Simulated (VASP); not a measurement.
# YTe (Fm-3m) in VASP: single point with r2SCAN

Aim: the single point of YTe with r2SCAN.

All numbers are computed with VASP 6.6.1; they aren't measurements. Logs are shortened: lines on timing, memory, paths and dates and some standing lists are left out, and cuts for length are marked.

## (1) The structure

The structure is cubic, space group Fm-3m (No. 225). The conventional cell has a = 6.165 Å, b = 6.165 Å, c = 6.165 Å, α = 90.00°, β = 90.00°, γ = 90.00°. Y (site symmetry m-3m) has 6 Te at 3.08 Å as nearest neighbours. Te (site symmetry m-3m) is surrounded by 6 Y at 3.08 Å.

## (2) Single point, r2SCAN

Input file POSCAR:

```
YTe
1.0
    0.0000000000      3.0823603599      3.0823603599
    3.0823603599      0.0000000000      3.0823603599
    3.0823603599      3.0823603599      0.0000000000
Y Te
1 1
Direct
    0.5000000000      0.5000000000      0.5000000000
    0.0000000000      0.0000000000      0.0000000000
```

Input file INCAR.step1:

```
SYSTEM = YTe
ALGO     = Normal         ! electronic algorithm
EDIFF    = 1E-4           ! SCF threshold, eV
ENCUT    = 520            ! plane-wave cutoff, eV
GGA      = PE             ! functional
ISMEAR   = -1             ! smearing method
LASPH    = .True.         ! aspherical terms in the spheres
LCHARG   = .False.        ! write CHGCAR
LREAL    = .False.        ! projectors in reciprocal space
LWAVE    = .True.         ! write WAVECAR
NBANDS   = 16             ! bands
NELM     = 80             ! most SCF steps
PREC     = Accurate       ! precision mode
SIGMA    = 0.05           ! smearing width, eV
```

Input file INCAR.step2:

```
SYSTEM = YTe
ALGO     = Normal         ! electronic algorithm
EDIFF    = 1E-7           ! SCF threshold, eV
ENCUT    = 520            ! plane-wave cutoff, eV
ISIF     = 2              ! what is computed and relaxed
ISMEAR   = -1             ! smearing method
ISTART   = 1            
LASPH    = .True.         ! aspherical terms in the spheres
LCHARG   = .False.        ! write CHGCAR
LMIXTAU  = .True.       
LREAL    = .False.        ! projectors in reciprocal space
LWAVE    = .False.        ! write WAVECAR
METAGGA  = R2SCAN         ! meta-GGA
NBANDS   = 16             ! bands
NELM     = 80             ! most SCF steps
PREC     = Accurate       ! precision mode
SIGMA    = 0.05           ! smearing width, eV
```

Input file KPOINTS:

```
k-points
0
Gamma
  10 10 10
  0 0 0
```

Potentials or basis: VASP PAW PBE potentials, release 64 (Y_sv, Te).

Run with:

```console
$ cat potpaw_PBE.64/Y_sv/POTCAR potpaw_PBE.64/Te/POTCAR > POTCAR
$ cp INCAR.step1 INCAR
$ mpirun -np 1 vasp_std > vasp.out
$ cp INCAR.step2 INCAR
$ mpirun -np 1 vasp_std > vasp.out
```

OUTCAR:

```text
SYSTEM = YTe
   EDIFF = 1E-7
   ENCUT = 520
   ISIF = 2
   ISMEAR = -1
   ISTART = 1
   LASPH = .True.
   LREAL = .False.
   METAGGA = R2SCAN
   NELM = 80
   PREC = Accurate

 ion  position               nearest neighbor table
   1  0.500  0.500  0.500-   2 3.08   2 3.08   2 3.08   2 3.08   2 3.08   2 3.08
   2  0.000  0.000  0.000-   1 3.08   1 3.08   1 3.08   1 3.08   1 3.08   1 3.08

  LATTYP: Found a face centered cubic cell.
 ALAT       =     6.1647207198

  Lattice vectors:

 A1 = (   0.0000000000,   3.0823603599,   3.0823603599)
 A2 = (   3.0823603599,   0.0000000000,   3.0823603599)
 A3 = (   3.0823603599,   3.0823603599,   0.0000000000)

Analysis of symmetry for initial positions (statically):
=====================================================================
 Subroutine PRICEL returns:
 Original cell was already a primitive cell.

 Routine SETGRP: Setting up the symmetry group for a
 face centered cubic supercell.

 Subroutine GETGRP returns: Found 48 space group operations
 (whereof 48 operations were pure point group operations)
 out of a pool of 48 trial point group operations.

The static configuration has the point symmetry O_h .

Analysis of symmetry for dynamics (positions and initial velocities):
=====================================================================
 Subroutine PRICEL returns:
 Original cell was already a primitive cell.

 Routine SETGRP: Setting up the symmetry group for a
 face centered cubic supercell.

 Subroutine GETGRP returns: Found 48 space group operations
 (whereof 48 operations were pure point group operations)
 out of a pool of 48 trial point group operations.

The dynamic configuration has the point symmetry O_h .

 Subroutine INISYM returns: Found 48 space group operations
 (whereof 48 operations are pure point group operations),
 and found     1 'primitive' translations

----------------------------------------------------------------------------------------

                                     Primitive cell

  volume of cell :      58.5707

  direct lattice vectors                    reciprocal lattice vectors
     0.000000000  3.082360360  3.082360360    -0.162213350  0.162213350  0.162213350
     3.082360360  0.000000000  3.082360360     0.162213350 -0.162213350  0.162213350
     3.082360360  3.082360360  0.000000000     0.162213350  0.162213350 -0.162213350

  length of vectors
     4.359115825  4.359115825  4.359115825     0.280961764  0.280961764  0.280961764

  position of ions in fractional coordinates (direct lattice)
     0.500000000  0.500000000  0.500000000
     0.000000000  0.000000000  0.000000000

  ion indices of the primitive-cell ions
   primitive index   ion index
                 1           1
                 2           2

----------------------------------------------------------------------------------------

 KPOINTS: k-points

Automatic generation of k-mesh.
 Grid dimensions read from file:
 generate k-points for:   10   10   10

 Generating k-lattice:

  Cartesian coordinates                     Fractional coordinates (reciprocal lattice)
    -0.016221335  0.016221335  0.016221335     0.100000000  0.000000000  0.000000000
     0.016221335 -0.016221335  0.016221335     0.000000000  0.100000000  0.000000000
     0.016221335  0.016221335 -0.016221335     0.000000000  0.000000000  0.100000000

  Length of vectors
     0.028096176  0.028096176  0.028096176

  Shift w.r.t. Gamma in fractional coordinates (k-lattice)
     0.000000000  0.000000000  0.000000000

 Subroutine IBZKPT returns following result:
 ===========================================

 Found     47 irreducible k-points:

 Following reciprocal coordinates:
            Coordinates               Weight
  0.000000  0.000000  0.000000      1.000000
  0.100000  0.000000  0.000000      8.000000
  0.200000  0.000000  0.000000      8.000000
  0.300000  0.000000  0.000000      8.000000
  0.400000  0.000000  0.000000      8.000000
  0.500000  0.000000  0.000000      4.000000
[... 16 lines left out ...]
  0.300000  0.300000  0.000000      6.000000
  0.400000  0.300000  0.000000     24.000000
 [... further k-points ...]
   k-points           NKPTS =     47   k-points in BZ     NKDIM =     47   number of bands    NBANDS=     16
   number of dos      NEDOS =    301   number of ions     NIONS =      2
   total plane-waves  NPLWV =  32768
   dimension x,y,z NGX =    32 NGY =   32 NGZ =   32
   dimension x,y,z NGXF=    64 NGYF=   64 NGZF=   64
   ions per type =               1   1
   NGX,Y,Z   is equivalent  to a cutoff of  12.20, 12.20, 12.20 a.u.
   NGXF,Y,Z  is equivalent  to a cutoff of  24.41, 24.41, 24.41 a.u.
 SYSTEM =  YTe
   PREC   = accura    normal or accurate (medium, high low for compatibility)
   ISTART =      1    job   : 0-new  1-cont  2-samecut
   ICHARG =      0    charge: 1-file 2-atom 10-const
   ISPIN  =      1    spin polarized calculation?
   LNONCOLLINEAR =      F non collinear calculations
   LSORBIT =      F    spin-orbit coupling
   LASPH  =      T    aspherical Exc in radial PAW
   ENCUT  =  520.0 eV  38.22 Ry    6.18 a.u.   8.11  8.11  8.11*2*pi/ulx,y,z
   NELM   =     80;   NELMIN=  2; NELMDL=  0     # of ELM steps
   EDIFF  = 0.1E-06   stopping-criterion for ELM
   LREAL  =      F    real-space projection
   EDIFFG = 0.1E-05   stopping-criterion for IOM
   NSW    =      0    number of steps for IOM
   IBRION =     -1    ionic relax: 0-MD 1-quasi-New 2-CG
   NFREE  =      0    steps in history (QN), initial steepest desc. (CG)
   ISIF   =      2    stress and relaxation
   ISYM   =      2    0-nonsym 1-usesym 2-fastsym
   POTIM  = 0.5000    time-step for ionic-motion
   TEBEG  =    0.0;   TEEND  =   0.0 temperature during run
   PSTRESS=    0.0 pullay stress
   NELECT =      17.0000    total number of electrons
   NUPDOWN=      -1.0000    fix difference up-down
   EMIN   =  10.00;   EMAX   =-10.00  energy-range for DOS
   EFERMI =   0.00;   METHOD = LEGACY
   ISMEAR =    -1;   SIGMA  =   0.05  broadening in eV -4-tet -1-fermi 0-gaus
   EFERMI_NEDOS =   21; number of points for ismear=-14 and -15
   IALGO  =     38    algorithm
   IMIX   =      4    mixing-type and parameters
     AMIX     =   0.40;   BMIX     =  1.00
     AMIX_MAG =   1.60;   BMIX_MAG =  1.00
  volume/ion in A,a.u.               =      29.29       197.63
  Fermi-wavevector in a.u.,A,eV,Ry     =   1.083921  2.048314 15.985284  1.174885
  Thomas-Fermi vector in A             =   2.219999
   LORBIT       =      0    0 simple, 1 ext, 2 COOP (PROOUT), +10 PAW based schemes
   METAGGA = R2SCAN    functional components
   LHFCALC =     F    Hartree Fock is set to
   AEXX    =    0.0000 exact exchange contribution
   IVDW    =     0    specifies the selected vdW correction
   LEPSILON=     F    determine dielectric tensor
   LRPA    =     F    only Hartree local field effects (RPA)
 non-spin polarized calculation
  energy-cutoff  :      520.00
  volume of cell :       58.57
 maximum number of plane-waves:      1596
   NGX = 17   NGY = 17   NGZ = 17

 number of electron      17.0000000 magnetization

 Free energy of the ion-electron system (eV)
  ---------------------------------------------------
  ext. energy  EPLUGINS =         0.00000000
  ---------------------------------------------------
  free energy    TOTEN  =       -48.75856181 eV

  energy without entropy =      -48.74966630  energy(sigma->0) =      -48.75411406

 E-fermi :   7.0124     XC(G=0): -10.2251

 val. band max:        6.9435248017   @ k =  -0.4000   0.3000   0.0000
 cond. band min:       7.0599431545   @ k =  -0.3000   0.5000   0.2000
 fundamental gap:      0.1164183528
 Fermi energy:         7.0123804691

 k-point     1 :       0.0000    0.0000    0.0000
  band No.  band energies     occupation
      1     -38.6832      2.00000
      2     -18.0118      2.00000
      3     -18.0118      2.00000
      4     -18.0118      2.00000
      5      -6.9224      2.00000
      6       4.2940      2.00000
[... 8 lines left out ...]
     15      12.5636      0.00000
     16      17.0652      0.00000

 k-point     2 :       0.1000    0.0000    0.0000
  band No.  band energies     occupation
      1     -38.6826      2.00000
      2     -18.0240      2.00000
      3     -18.0122      2.00000
      4     -18.0122      2.00000
      5      -6.8350      2.00000
      6       3.6452      2.00000
[... 8 lines left out ...]
     15      12.8808      0.00000
     16      15.8411      0.00000

 k-point     3 :       0.2000    0.0000    0.0000
  band No.  band energies     occupation
      1     -38.6812      2.00000
      2     -18.0557      2.00000
      3     -18.0135      2.00000
      4     -18.0135      2.00000
      5      -6.5936      2.00000
      6       2.4620      2.00000
[... 8 lines left out ...]
     15      13.3100      0.00000
     16      15.0132      0.00000

 k-point     4 :       0.3000    0.0000    0.0000
  band No.  band energies     occupation
      1     -38.6794      2.00000
      2     -18.0943      2.00000
      3     -18.0150      2.00000
      4     -18.0150      2.00000
      5      -6.2628      2.00000
      6       1.3569      2.00000
[... 8 lines left out ...]
     15      13.5813      0.00000
     16      13.6678      0.00000
[... 324 lines left out ...]
 k-point    22 :      -0.2000    0.2000    0.0000
  band No.  band energies     occupation
      1     -38.6787      2.00000
      2     -18.0857      2.00000
      3     -18.0395      2.00000
      4     -18.0124      2.00000
      5      -6.2101      2.00000
      6       1.3629      2.00000
[... 8 lines left out ...]
     15      13.3367      0.00000
     16      13.7128      0.00000

 k-point    23 :       0.3000    0.3000    0.0000
  band No.  band energies     occupation
      1     -38.6779      2.00000
      2     -18.0762      2.00000
      3     -18.0363      2.00000
      4     -18.0363      2.00000
      5      -6.2675      2.00000
      6       1.3878      2.00000
[... 8 lines left out ...]
     15      14.4330      0.00000
     16      14.4543      0.00000

 k-point    24 :       0.4000    0.3000    0.0000
  band No.  band energies     occupation
      1     -38.6767      2.00000
      2     -18.0908      2.00000
      3     -18.0428      2.00000
      4     -18.0397      2.00000
      5      -6.1414      2.00000
      6       1.2661      2.00000
[... 8 lines left out ...]
     15      13.7962      0.00000
     16      14.5690      0.00000

 [... further k-points ...]

------------------------ aborting loop because EDIFF is reached ----------------------------------------

  FORCE on cell =-STRESS in cart. coord.  units (eV):
  Direction    XX          YY          ZZ          XY          YZ          ZX
  --------------------------------------------------------------------------------------
  -------------------------------------------------------------------------------------
  Total        0.0072746      0.0072746      0.0072746     -0.0000000     -0.0000000      0.0000000
  in kB        0.1989929      0.1989929      0.1989929     -0.0000000     -0.0000000      0.0000000
  external PRESSURE =       0.1989929 kB  Pullay stress =       0.0000000 kB

 VOLUME and BASIS-vectors are now :
 -----------------------------------------------------------------------------
  energy-cutoff  :      520.00
  volume of cell :       58.57
      direct lattice vectors                 reciprocal lattice vectors
     0.000000000  3.082360360  3.082360360    -0.162213350  0.162213350  0.162213350
     3.082360360  0.000000000  3.082360360     0.162213350 -0.162213350  0.162213350
     3.082360360  3.082360360  0.000000000     0.162213350  0.162213350 -0.162213350

 POSITION                                       TOTAL-FORCE (eV/Angst)
 -----------------------------------------------------------------------------------
      3.08236      3.08236      3.08236         0.000000      0.000000      0.000000
      0.00000      0.00000      0.00000        -0.000000     -0.000000     -0.000000
 -----------------------------------------------------------------------------------
    total drift:                                0.000000     -0.000000      0.000000

  FREE ENERGIE OF THE ION-ELECTRON SYSTEM (eV)
  ---------------------------------------------------
  free  energy   TOTEN  =       -48.7585618140 eV

  energy  without entropy=      -48.7496663050  energy(sigma->0) =      -48.75411406
```

It took 87 s on 1 thread of Intel Xeon Platinum 8488C (Sapphire Rapids), shared host; peak memory 0.23 GiB.

What came out:

```
Free energy            : -48.7586 eV
Pressure               : 0.0 GPa
Band gap on the k mesh : none (metal or under the smearing width)
```

Caveat: the PAW data sets were made with another functional, which shifts forces and pressure a little. Spin-orbit coupling is left out, which matters for the levels of Te.
